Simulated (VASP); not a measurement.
# Electronic screening in MoSe2, part 3 of 3

Aim: the electronic dielectric tensor of MoSe2 by several methods and functionals. The cell has space group P6_3/mmc. The start is a cell from a database of measured crystal structures.

VASP 6.6.1; LDA, no spin polarisation; plane waves and PAW (Mo_sv, Se).

Still holding for the runs below: This run has no spin polarisation, although Mo can carry a moment.

So far. Step 2 (Ground state): The cell has a gap of 0.786 eV on this mesh. Spin-orbit coupling is left out, which can shift or reorder these edges. Forces of up to 0.70 eV/Å remain in these settings, with PBE data sets under LDA. Step 3 (DFPT at LDA): The mean electronic (clamped-ion) dielectric constant is 13.5.

The database entry behind the starting cell has ideal inner coordinates that were not refined, so it need not match the best structure at ambient conditions.

### 4. DFPT, random-phase approximation at LDA

LRPA = .TRUE. drops exchange and correlation from the local fields.

Contents of INCAR:

```
SYSTEM = MoSe2
PREC = Accurate
ENCUT = 400
EDIFF = 1E-08
NELM = 100
ISMEAR = 0
SIGMA = 0.01
LREAL = .FALSE.
ALGO = Normal
GGA = CA
NBANDS = 32
LASPH = .TRUE.
LWAVE = .FALSE.
LCHARG = .FALSE.
KPAR = 4
LEPSILON = .TRUE.
LRPA = .TRUE.
```

Contents of POSCAR:

```
MoSe2
1.0
    3.2880000000      0.0000000000      0.0000000000
   -1.6440000000      2.8474915276      0.0000000000
    0.0000000000      0.0000000000     12.9000000000
Mo Se
2 4
Direct
    0.6666666667      0.3333333333      0.7500000000
    0.3333333333      0.6666666667      0.2500000000
    0.6666666667      0.3333333333      0.3750000000
    0.3333333333      0.6666666667      0.8750000000
    0.6666666667      0.3333333333      0.1250000000
    0.3333333333      0.6666666667      0.6250000000
```

Contents of KPOINTS:

```
Automatic mesh
0
Gamma
21 21 5
0 0 0
```

PAW data sets: Mo_sv and Se (PBE family, release 64).

Started as:

```console
> mpirun -np 4 vasp_std
```

Log:

```text
[... set-up lines as in an earlier step ...]
 entering main loop
       N       E                     dE             d eps       ncg     rms          rms(c)
[... 16 cycles as in an earlier step ...]
   1 F= -.45354419E+02 E0= -.45354419E+02  d E =-.220747E-18
 Linear response reoptimize wavefunctions to high precision
[... 2 cycles as in an earlier step ...]
 Linear response G [H, r] |phi>, progress :
  Direction:   1
       N       E                     dE             d eps       ncg     rms
[... 16 cycles as in an earlier step ...]
 Linear response G [H, r] |phi>, progress :
  Direction:   2
       N       E                     dE             d eps       ncg     rms
[... 15 cycles as in an earlier step ...]
 Linear response G [H, r] |phi>, progress :
  Direction:   3
       N       E                     dE             d eps       ncg     rms
[... 16 cycles as in an earlier step ...]
 Linear response to external field (no local field effect), progress :
  Direction:   1
       N       E                     dE             d eps       ncg     rms          rms(c)
RMM:   1     0.571736867899E+07    0.57174E+07   -0.32399E+01 20827   0.782E+00
RMM:   2     0.571736822019E+07   -0.45880E+00   -0.37638E-01 15158   0.151E+00
RMM:   3     0.571736821020E+07   -0.99843E-02   -0.39116E-02 15727   0.325E-01
RMM:   4     0.571736820973E+07   -0.47123E-03   -0.22341E-03 16777   0.762E-02
RMM:   5     0.571736820970E+07   -0.32045E-04   -0.16785E-04 16433   0.193E-02
RMM:   6     0.571736820970E+07   -0.23581E-05   -0.15874E-05 15827   0.520E-03
RMM:   7     0.571736820970E+07   -0.18161E-06   -0.10112E-05 14521   0.169E-03
RMM:   8     0.571736820970E+07   -0.19558E-07   -0.27059E-06 13231   0.815E-04
RMM:   9     0.571736820970E+07   -0.93132E-09   -0.71938E-06 11967   0.600E-04
RMM:  10     0.571736820970E+07   -0.55879E-08   -0.44661E-06 10300   0.543E-04
RMM:  11     0.571736820970E+07    0.65193E-08   -0.83162E-06  9187   0.531E-04
RMM:  12     0.571736820970E+07   -0.46566E-08   -0.44284E-06  8780   0.529E-04
RMM:  13     0.571736820970E+07    0.27940E-08   -0.68996E-06  8633   0.527E-04
 change of polarisation eV/A/(eV/A) component  1 :    11.043    -0.887    -0.057
 dielectric tensor                  component  1 :    17.545    -1.329    -0.086
 Linear response to external field (no local field effect), progress :
  Direction:   2
       N       E                     dE             d eps       ncg     rms          rms(c)
RMM:   1     0.571736864956E+07    0.57174E+07   -0.31325E+01 20777   0.808E+00
RMM:   2     0.571736823003E+07   -0.41953E+00   -0.35817E-01 15207   0.154E+00
RMM:   3     0.571736821938E+07   -0.10649E-01   -0.38390E-02 15898   0.336E-01
RMM:   4     0.571736821883E+07   -0.54607E-03   -0.22501E-03 16647   0.763E-02
RMM:   5     0.571736821880E+07   -0.30946E-04   -0.14557E-04 16431   0.187E-02
RMM:   6     0.571736821880E+07   -0.26496E-05   -0.20299E-05 15735   0.532E-03
RMM:   7     0.571736821880E+07   -0.14156E-06   -0.10822E-05 14574   0.174E-03
RMM:   8     0.571736821880E+07   -0.42841E-07   -0.66566E-06 13201   0.825E-04
RMM:   9     0.571736821880E+07   -0.37253E-08   -0.54286E-06 11977   0.617E-04
RMM:  10     0.571736821880E+07   -0.93132E-09   -0.55962E-06 10305   0.564E-04
RMM:  11     0.571736821880E+07   -0.65193E-08   -0.49120E-06  9218   0.551E-04
RMM:  12     0.571736821880E+07    0.27940E-08   -0.70974E-06  8823   0.549E-04
RMM:  13     0.571736821880E+07   -0.37253E-08   -0.58848E-06  8745   0.548E-04
 change of polarisation eV/A/(eV/A) component  2 :    -0.887    11.025     0.024
 dielectric tensor                  component  2 :    -1.329    17.518     0.036
 Linear response to external field (no local field effect), progress :
  Direction:   3
       N       E                     dE             d eps       ncg     rms          rms(c)
RMM:   1     0.571737073965E+07    0.57174E+07   -0.14492E+01 19743   0.722E+00
RMM:   2     0.571737046329E+07   -0.27636E+00   -0.19878E-01 14782   0.132E+00
RMM:   3     0.571737045844E+07   -0.48498E-02   -0.20225E-02 15767   0.267E-01
RMM:   4     0.571737045821E+07   -0.22833E-03   -0.14172E-03 16434   0.622E-02
RMM:   5     0.571737045820E+07   -0.18924E-04   -0.11232E-04 16429   0.163E-02
RMM:   6     0.571737045819E+07   -0.20564E-05   -0.16128E-05 14736   0.472E-03
RMM:   7     0.571737045819E+07   -0.15087E-06   -0.95150E-06 14039   0.175E-03
RMM:   8     0.571737045819E+07   -0.35390E-07   -0.67793E-06 13184   0.875E-04
RMM:   9     0.571737045819E+07   -0.11176E-07   -0.87315E-06 11675   0.694E-04
RMM:  10     0.571737045819E+07   -0.55879E-08   -0.64593E-06  9997   0.651E-04
RMM:  11     0.571737045819E+07    0.00000E+00   -0.82741E-06  9021   0.642E-04
RMM:  12     0.571737045819E+07   -0.93132E-09   -0.65536E-06  8912   0.641E-04
 change of polarisation eV/A/(eV/A) component  3 :    -0.057     0.024     6.546
 dielectric tensor                  component  3 :    -0.086     0.036    10.808
 Linear response to external field, progress :
  Direction:   1
       N       E                     dE             d eps       ncg     rms          rms(c)
 local field effects only on Hartree level (RPA) included
RMM:   1     0.571736865941E+07    0.57174E+07   -0.31911E+01 51791   0.790E+00
RMM:   2     0.571736822476E+07   -0.43465E+00   -0.37431E-01 38026   0.152E+00    0.433E+00
RMM:   3     0.571736868474E+07    0.45998E+00   -0.42130E-01 38507   0.342E+00    0.196E+00
RMM:   4     0.571736877902E+07    0.94280E-01   -0.25225E-01 38593   0.252E+00    0.430E-01
RMM:   5     0.571736877940E+07    0.38436E-03   -0.17325E-02 40954   0.639E-01    0.613E-02
RMM:   6     0.571736877890E+07   -0.50309E-03   -0.93485E-04 40970   0.141E-01    0.323E-02
RMM:   7     0.571736877895E+07    0.50435E-04    0.85080E-04 40821   0.518E-02    0.117E-02
RMM:   8     0.571736877875E+07   -0.20318E-03   -0.10197E-03 40644   0.191E-02    0.347E-03
RMM:   9     0.571736877885E+07    0.10570E-03    0.83891E-05 43041   0.858E-03    0.162E-03
RMM:  10     0.571736877885E+07   -0.20415E-05    0.67084E-05 41742   0.310E-03    0.392E-04
RMM:  11     0.571736877885E+07   -0.54305E-05    0.86792E-06 46325   0.124E-03    0.134E-04
RMM:  12     0.571736877885E+07   -0.10701E-05   -0.38804E-06 43196   0.666E-04    0.654E-05
RMM:  13     0.571736877885E+07    0.62585E-06    0.37700E-06 37942   0.518E-04    0.306E-05
RMM:  14     0.571736877885E+07   -0.52527E-06   -0.25196E-06 29256   0.475E-04    0.112E-05
RMM:  15     0.571736877885E+07    0.54017E-07   -0.10676E-06 22959   0.458E-04    0.751E-06
 change of polarisation eV/A/(eV/A) component  1 :     9.905    -0.071    -0.029
 dielectric tensor                  component  1 :    15.840    -0.106    -0.044
 Linear response to external field, progress :
  Direction:   2
       N       E                     dE             d eps       ncg     rms          rms(c)
 local field effects only on Hartree level (RPA) included
RMM:   1     0.571736865462E+07    0.57174E+07   -0.31958E+01 52142   0.790E+00
RMM:   2     0.571736822464E+07   -0.42999E+00   -0.37498E-01 37669   0.152E+00    0.433E+00
RMM:   3     0.571736868451E+07    0.45987E+00   -0.42327E-01 38278   0.342E+00    0.196E+00
RMM:   4     0.571736878115E+07    0.96644E-01   -0.23163E-01 38556   0.253E+00    0.430E-01
RMM:   5     0.571736878130E+07    0.15203E-03    0.24244E-03 40873   0.637E-01    0.868E-02
RMM:   6     0.571736877739E+07   -0.39149E-02   -0.16136E-02 39794   0.154E-01    0.452E-02
RMM:   7     0.571736877931E+07    0.19221E-02    0.43987E-03 39256   0.618E-02    0.186E-02
RMM:   8     0.571736877890E+07   -0.41419E-03    0.42733E-04 41707   0.303E-02    0.418E-03
RMM:   9     0.571736877877E+07   -0.12841E-03   -0.81466E-04 42111   0.952E-03    0.231E-03
RMM:  10     0.571736877884E+07    0.75354E-04   -0.55784E-05 41874   0.357E-03    0.933E-04
RMM:  11     0.571736877885E+07    0.49742E-05   -0.50876E-07 43913   0.177E-03    0.304E-04
RMM:  12     0.571736877885E+07   -0.15916E-05   -0.18450E-05 44053   0.819E-04    0.836E-05
RMM:  13     0.571736877885E+07    0.78976E-06   -0.10052E-05 42031   0.557E-04    0.391E-05
RMM:  14     0.571736877885E+07   -0.37532E-06   -0.14070E-05 29970   0.473E-04    0.242E-05
RMM:  15     0.571736877885E+07    0.66217E-06   -0.74337E-06 23525   0.454E-04    0.992E-06
 change of polarisation eV/A/(eV/A) component  2 :    -0.075     9.905    -0.027
 dielectric tensor                  component  2 :    -0.112    15.840    -0.040
 Linear response to external field, progress :
  Direction:   3
       N       E                     dE             d eps       ncg     rms          rms(c)
 local field effects only on Hartree level (RPA) included
RMM:   1     0.571737073965E+07    0.57174E+07   -0.14492E+01 19743   0.722E+00
RMM:   2     0.571737046329E+07   -0.27636E+00   -0.19878E-01 14734   0.132E+00    0.412E+00
RMM:   3     0.571737154103E+07    0.10777E+01   -0.45969E+00 15668   0.521E+00    0.130E+00
RMM:   4     0.571737162521E+07    0.84188E-01   -0.57827E-01 16862   0.160E+00    0.744E-01
RMM:   5     0.571737165024E+07    0.25025E-01   -0.10014E-01 14512   0.101E+00    0.238E-01
RMM:   6     0.571737165353E+07    0.32938E-02   -0.16506E-02 16190   0.314E-01    0.958E-02
RMM:   7     0.571737165363E+07    0.93181E-04   -0.29663E-03 16098   0.128E-01    0.224E-02
RMM:   8     0.571737165366E+07    0.38132E-04   -0.39846E-04 15709   0.393E-02    0.884E-03
RMM:   9     0.571737165367E+07    0.77076E-05   -0.13927E-04 16612   0.132E-02    0.455E-03
RMM:  10     0.571737165368E+07    0.80764E-05   -0.42463E-05 16483   0.630E-03    0.172E-03
RMM:  11     0.571737165368E+07    0.28117E-05   -0.19272E-05 17475   0.316E-03    0.894E-04
RMM:  12     0.571737165368E+07    0.10421E-05   -0.65129E-06 15958   0.152E-03    0.214E-04
RMM:  13     0.571737165368E+07    0.21327E-06   -0.37926E-06 16911   0.658E-04    0.447E-05
RMM:  14     0.571737165368E+07    0.16857E-06   -0.36742E-06 14906   0.470E-04    0.376E-05
RMM:  15     0.571737165368E+07   -0.16950E-06   -0.30401E-06 13177   0.420E-04    0.139E-05
RMM:  16     0.571737165368E+07    0.17695E-06   -0.37593E-06  9151   0.396E-04    0.661E-06
 change of polarisation eV/A/(eV/A) component  3 :    -0.054     0.026     4.155
 dielectric tensor                  component  3 :    -0.082     0.039     7.226
```

It took 22 min on 4 MPI ranks of Intel Xeon Platinum 8259CL at 2.50GHz (Skylake/Cascade Lake), shared host; peak memory 7.4 GiB; 87 min of CPU time.

Parts of OUTCAR (step 4):

```text
 Found    144 irreducible k-points:

   NELECT =      52.0000    total number of electrons

 PIEZOELECTRIC TENSOR FIELD DIRECTION 3  (C/m^2)
 -----------------------------------------------------------------------------
    -0.00011  0.00000  0.00000
     0.00000 -0.00011 -0.00000
     0.00000  0.00000 -0.00133

 MACROSCOPIC STATIC DIELECTRIC TENSOR (including local field effects in RPA (Hartree))
 ------------------------------------------------------
          15.839945    -0.000000     0.000000
           0.000000    15.839945     0.000000
           0.000000     0.000000     7.225514
 ------------------------------------------------------

[... 12 parts as in an earlier step ...]
```

Electronic dielectric tensor with local fields:

```
15.84  0.00  0.00
 0.00 15.84  0.00
 0.00  0.00  7.23
```

The principal values of the electronic dielectric tensor with local fields are 7.23, 15.84 and 15.84.

### 5. Summary

This step: electronic dielectric tensor, LDA; plane waves and PAW (VASP 6.6.1).

Derived from the runs above.

Cost is wall time times ranks on a shared host. ε, by row:

```
functional               method   k mesh  gap on the mesh (eV)  eps xx  eps yy  eps zz  cost (core minutes)
       LDA                 DFPT  21x21x5                0.7887   16.53   16.53   7.499                82.68
       LDA  DFPT, random phases  21x21x5                0.7887   15.84   15.84   7.226                87.68
```

### 6. What came out

```json
{"DFPT at LDA": "gap 0.789 eV, eps 13.5", "DFPT, random phases at LDA": "gap 0.789 eV, eps 13.0"}
```

**Reading.** The mean electronic dielectric constant spans 13.0 to 13.5 over these levels. Ions are clamped. The atoms weren't relaxed and carry forces of up to 0.70 eV/Å at LDA in the first static run, so the numbers belong to the given coordinates, and a relaxation would change them.

[Lines on the potential files, build, host, timing and source positions are cut from VASP's logs without a mark.]

[Logs are printed without paths, hosts, clocks, repeated set-up lines and the standing remarks that a program may print on its own settings, such as how far it seeks lower states.]

[Hosts, paths, dates, database ids (printed as entryN), source tags and the programs' standing remarks are cut or masked in the printed files.]
